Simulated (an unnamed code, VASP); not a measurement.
# Cross-check of GaAs between VASP and the unnamed code, part 2 of 2

Wanted: the spread between two codes on one cell, functional and k mesh. The cell is taken from a series of runs on this material, whose earlier steps may have relaxed, scaled, displaced or heated it; both programs get it as it stands.

VASP 6.6.1 and the unnamed code.

So far: The starting structure; VASP: zone-centre phonons, LDA.

### Step 3. The unnamed code: zone-centre phonons, LDA

Level of this step: the unnamed code beside VASP: Kohn-Sham DFT, plane waves, LDA (unnamed code).

The unnamed code runs on its PAW soft_1 files.

The same cell, functional (in two slightly different forms), mesh and smearing now go to the unnamed code, which takes its cutoff from its data sets.

input.yaml

```yaml
crystal:
  lattice:
    - [0.0, 2.8015629863, 2.8015629863]
    - [2.8015629863, 0.0, 2.8015629863]
    - [2.8015629863, 2.8015629863, 0.0]
  atoms:
    - { symbol: Ga, position: [0.0, 0.0, 0.0] }
    - { symbol: As, position: [0.75, 0.75, 0.75] }
total_charge: 0.026387
kpoints:
  mp_grid: { grid: [30, 30, 30] }
hamiltonian:
  xc: lda
  pseudopotentials: { kind: paw, paw: { folder: soft_1 }, xc_functional: pbe }
scf:
  occupations: { method: fermi_dirac, width: 0.03 }
output:
  eigenvalues: true
phonons:
  method: dfpt
```

The run is started by

```
dft run input.yaml --threads 8 --pin off --max-ram 16384MiB --backend cpu --events-out ev --progress --plain --runs-dir out
```

Numbers of over 12 decimals in the logs are rounded to 6 here.

The program printed:

```text
zone centre: on kpoints.mp_grid the ground state, and the responses unless they are solved on pairs of k-points, stand on 1992 of the mesh's 27000 k-points, reduced under 8 symmetry operations, with k and −k counted as one. Each operation leaves every solved displacement unchanged or reverses it
Engine: dft, aarch64-unknown-linux-gnu
Pseudopotentials: kind: paw
Pseudopotential: Ga, paw, valence charge 13, recommended cutoff 420 eV (normal), soft_1/Ga.paw
Pseudopotential: As, paw, valence charge 15, recommended cutoff 420 eV (normal), soft_1/As.paw
Functional definition: SPW92
  exchange = slater_x
  correlation = pw_c
Crystal: 2 atoms, lattice volume = 43.978 Å³
Basis set: ecut = 420 eV, 869 PW (Γ), exchange–correlation on 54×54×54 points (8 copies of the dense FFT grid, shifted against one another)
Bands: 18, of which v1, the nominal top of the filled ones, is band 14 counted from 1 (13 counted from 0)
Symmetry: 24 space group operations
k-points: 1992 of 27000 (irreducible under 8 space group operations, time reversal used)
Non-local potential: Ga, projectors of the file, l = 0: 2, l = 1: 2, l = 2: 3, l = 3: 1
Non-local potential: As, projectors of the file, l = 0: 2, l = 1: 2, l = 2: 3, l = 3: 1
PAW form: soft (Blöchl's): semilocal exchange-correlation on the pseudo side does not see the compensation charge
PAW frozen core: Ga, regenerated for the run's functional, and the local potential with it (the file was generated under x = pbe(κ = 0.804, μ = 0.219515), c = pbe(β = 0.066725))
PAW frozen core: As, regenerated for the run's functional, and the local potential with it (the file was generated under x = pbe(κ = 0.804, μ = 0.219515), c = pbe(β = 0.066725))
PAW one-centre angular grid: Ga, 590 points (default); XC on 64 Gauss nodes
PAW one-centre angular grid: As, 590 points (default); XC on 64 Gauss nodes
Initial density: superposition of atomic densities (chi_scale 0.1, normalization cell, long waves kept (reshape's long-wave potential 0.00 eV rms))
Initial wavefunctions: pseudopotential atomic-orbital guess
Functional: x = slater, c = lda
SCF iter   1: F=—  HF=-8481.684313 eV  |F-HF|=—  |Δ(HF+E_count)|=         —  Δρ=4.38e-2  dr2=5.26e-1  ethr=3.10e-3  ⟨swp⟩=5.9  Hψ=175850  notcnv=0
preconditioner: auto → Kerker (q_TF=auto, 2.530 Å⁻¹)  [metal: Δε(μ)=0.025 eV  Ē_g=15.974 eV  σ=0.030 eV  W_gap=0.20  n_scr=14 (ndim 8)  ℏωp=23.7 eV  f_vac=0.000  D(μ)=0.20/eV (n_scr^D=0)]
SCF iter   2: F=—  HF=-8481.599251 eV  |F-HF|=—  |Δ(HF+E_count)|=   8.51e-2  Δρ=2.56e-2  dr2=2.34e-1  ethr=1.88e-3  ⟨swp⟩=2.0  Hψ=59737  notcnv=0
SCF iter   3: F=—  HF=-8481.521638 eV  |F-HF|=—  |Δ(HF+E_count)|=   7.76e-2  Δρ=4.70e-3  dr2=1.91e-2  ethr=8.37e-4  ⟨swp⟩=3.1  Hψ=61916  notcnv=0
SCF iter   4: F=—  HF=-8481.515814 eV  |F-HF|=—  |Δ(HF+E_count)|=   5.82e-3  Δρ=4.03e-3  dr2=7.03e-3  ethr=6.83e-5  ⟨swp⟩=2.2  Hψ=62532  notcnv=0
SCF iter   5: F=—  HF=-8481.515025 eV  |F-HF|=—  |Δ(HF+E_count)|=   7.89e-4  Δρ=1.88e-3  dr2=1.70e-3  ethr=2.51e-5  ⟨swp⟩=3.0  Hψ=60763  notcnv=0
SCF iter   6: F=—  HF=-8481.514786 eV  |F-HF|=—  |Δ(HF+E_count)|=   2.39e-4  Δρ=4.86e-4  dr2=1.14e-4  ethr=6.07e-6  ⟨swp⟩=2.1  Hψ=60064  notcnv=0
SCF iter   7: F=—  HF=-8481.514758 eV  |F-HF|=—  |Δ(HF+E_count)|=   2.73e-5  Δρ=1.00e-4  dr2=3.66e-6  ethr=4.08e-7  ⟨swp⟩=2.0  Hψ=63710  notcnv=0
SCF iter   8: F=—  HF=-8481.514756 eV  |F-HF|=—  |Δ(HF+E_count)|=   2.14e-6  Δρ=2.19e-5  dr2=1.58e-7  ethr=1.31e-8  ⟨swp⟩=2.0  Hψ=63708  notcnv=0
SCF iter   9: F=—  HF=-8481.514756 eV  |F-HF|=—  |Δ(HF+E_count)|=   1.25e-7  Δρ=3.95e-6  dr2=9.63e-9  ethr=5.65e-10  ⟨swp⟩=2.1  Hψ=44380  notcnv=0
SCF iter  10: F=—  HF=-8481.514756 eV  |F-HF|=—  |Δ(HF+E_count)|=   5.55e-9  Δρ=1.28e-6  dr2=1.41e-9  ethr=3.44e-11  ⟨swp⟩=2.0  Hψ=39505  notcnv=0
SCF iter  11: F=—  HF=-8481.514756 eV  |F-HF|=—  |Δ(HF+E_count)|=  2.58e-10  Δρ=4.52e-7  dr2=1.48e-10  ethr=5.03e-12  ⟨swp⟩=2.0  Hψ=46023  notcnv=0
SCF iter  12: F=-8481.514756 eV  HF=-8481.514756 eV  |F-HF|=0.00e0  |Δ(HF+E_count)|=  2.00e-11  Δρ=9.86e-8  dr2=2.91e-12  ethr=1.00e-12  ⟨swp⟩=4.7  Hψ=189242  notcnv=0
SCF 1 converged in 12 iterations: F = -8481.514756 eV  dr2 = 2.91e-12
  greatest PAW one-centre occupation: 0.999 electrons in one spin orbital (limit 2), on the As atom at site 1 (counted from 0), in its partial waves of l = 2
DFPT response loops at Γ: preconditioner auto → Kerker (q_TF=auto, 2.530 Å⁻¹) (partly filled bands, converged f_vac=0.068); β = 1.00, the filter's whole step (`scf.mixing.beta` (0.50) is not read by the response loops under this deck's `scf.mixing.preconditioner`; to damp them name `kerker` or `kerker_dos`, under which they read `scf.mixing.beta`, and type it under 1.00, their step now; both keys bind the ground state too); Broyden in place of MSR1
SCF converged after 12 iterations
Free energy (F): -8481.514756 eV
Harris-Foulkes:  -8481.514756 eV  (|F-HF|=0.00e0)
Internal energy: -8481.514187 eV  (E = F + TS)
E sigma→0 (E₀):  -8481.514471 eV
Entropy (-TS):   -0.000570 eV (-0.285 meV/atom)
Fermi energy:    7.760975 eV
--- Per-component energies (eV) ---
  E_band       = -323.070152
  E_kinetic    = 210.963575
  E_local      = -3627.579032  (includes V_loc(G=0)·N_el)
  E_nonlocal   = -481.141679
  E_hartree    = 2116.597392
  E_xc         = -133.615820
  E_vxc        = -130.835133  (∫ρ·V_xc dr)
  E_paw        = -3847.455505  (= ΣΔE_a)
  E_vpaw       = -527.672416  (= ΣTr[D̂ρ^β])
  E_aug_tail   = -0.000222  (compensation charges beyond the density's cutoff)
  E_ewald      = -2723.086606
  E_core_change = 3.803710  (= ΣΔE_core)
  E_smearing   = -0.000570  (= −TS)
  E_closure    = 0.000000  (closes the sum)
  E_deformation_potential = 0.376844  (in the stress; not in F)
  Σ components = -8481.514756   (vs F -8481.514756, Δ=0.00e0)
--- Band table (eV; the first three rows and the last of 1992) ---
  k-point 0: bands = [... 10 lower, -5.0103, 7.9647, 7.9647, 7.9647, 8.4603, 11.6752, 11.6752, 11.6752]
  k-point 1: bands = [... 10 lower, -4.9967, 7.5914, 7.9445, 7.9445, 8.7756, 11.6908, 11.7050, 11.7050]
  k-point 2: bands = [... 10 lower, -4.9558, 7.0171, 7.8867, 7.8867, 9.1643, 11.7592, 11.7900, 11.7900]
  k-point 1991: bands = [... 10 lower, -2.3437, 1.1718, 4.2999, 4.4892, 12.4695, 12.5339, 13.5454, 14.0624]
--- Phonons (Γ-DFPT): 2 representative perturbations + reference, on 1992 of 27000 k-points (Σ response iterations 6) ---
  k mesh reduced under 8 symmetry operations, with k and −k counted as one. Each operation leaves every solved displacement unchanged or reverses it
  ASR residual: 9.805e-5 → 0.000e0 eV/Å²; symmetrization residual: 1.351e-6 eV/Å²
  ASR residual per site (eV/Å²): 9.81e-5 2.80e-5
  Γ frequencies (cm⁻¹): 0.00 0.00 0.00 256.62 256.62 256.62
  non-analytic LO–TO correction: not included (Born effective charges unavailable; polar crystals: no LO–TO splitting at Γ)
```

Elapsed: 2.4 min, on 8 threads of Arm Neoverse N1, shared host; peak memory 4.5 GiB.

In the SCF lines HF is the Harris–Foulkes energy and dr2 the Hartree energy of the density residual, in eV; the loop may stop once dr2 is under the threshold and the program's other checks hold. Hψ counts applications of the Hamiltonian.

### Step 4. Differences

Known differences besides the potentials themselves: the cutoff is 420 eV in the unnamed code and 500 eV in VASP; VASP's log shows a relativistic correction to its local exchange, the unnamed code's none. Total energies have different zeros and are not compared.

Compared:

| quantity | unnamed code | VASP | difference |
| --- | --- | --- | --- |
| optical mode 1 to 3 (cm⁻¹) | 256.6 | 258.5 | -0.74 % |

Modes are paired by rising frequency, not by their patterns, so a pair may set unlike modes beside each other; they are those without the splitting of longitudinal modes. The cell carries a charge of +0.026387 e against a uniform background, so its pressure also hangs on how the neutralising background is counted, and in a defect's cell a gap may be the spacing between its levels.

### Step 5. Results

```json
{
 "r.m.s. difference of the optical zone-centre modes, each program's sorted by frequency (zone-centre phonons, LDA)": "1.9 cm⁻¹",
 "difference in optical mode 1 to 3 (zone-centre phonons, LDA)": "-0.7 %"
}
```

In words: The r.m.s. difference of the optical zone-centre modes, each program's sorted by frequency is 1.9 cm⁻¹ (zone-centre phonons, LDA). The data sets hold unlike numbers of valence electrons (27.9736 in the unnamed code and 17.9736 in VASP), so part of the differences may come from the potentials. Among the rows given in per cent, the largest difference of the zone-centre phonons, LDA pair is in optical mode 1 to 3, -0.7 %. How closely two codes agree says nothing of how well the functional describes the real material.

[Lines on the potential files, build, host, timing and source positions are cut from VASP's logs without a mark.]

[Logs are printed without paths, hosts, clocks, repeated set-up lines and the standing remarks that a program may print on its own settings, such as how far it seeks lower states.]

[Hosts, paths, dates, database ids (printed as entryN), source tags and the programs' standing remarks are cut or masked in the printed files.]

[VASP runs that did not converge can be left out without a line of their own.]
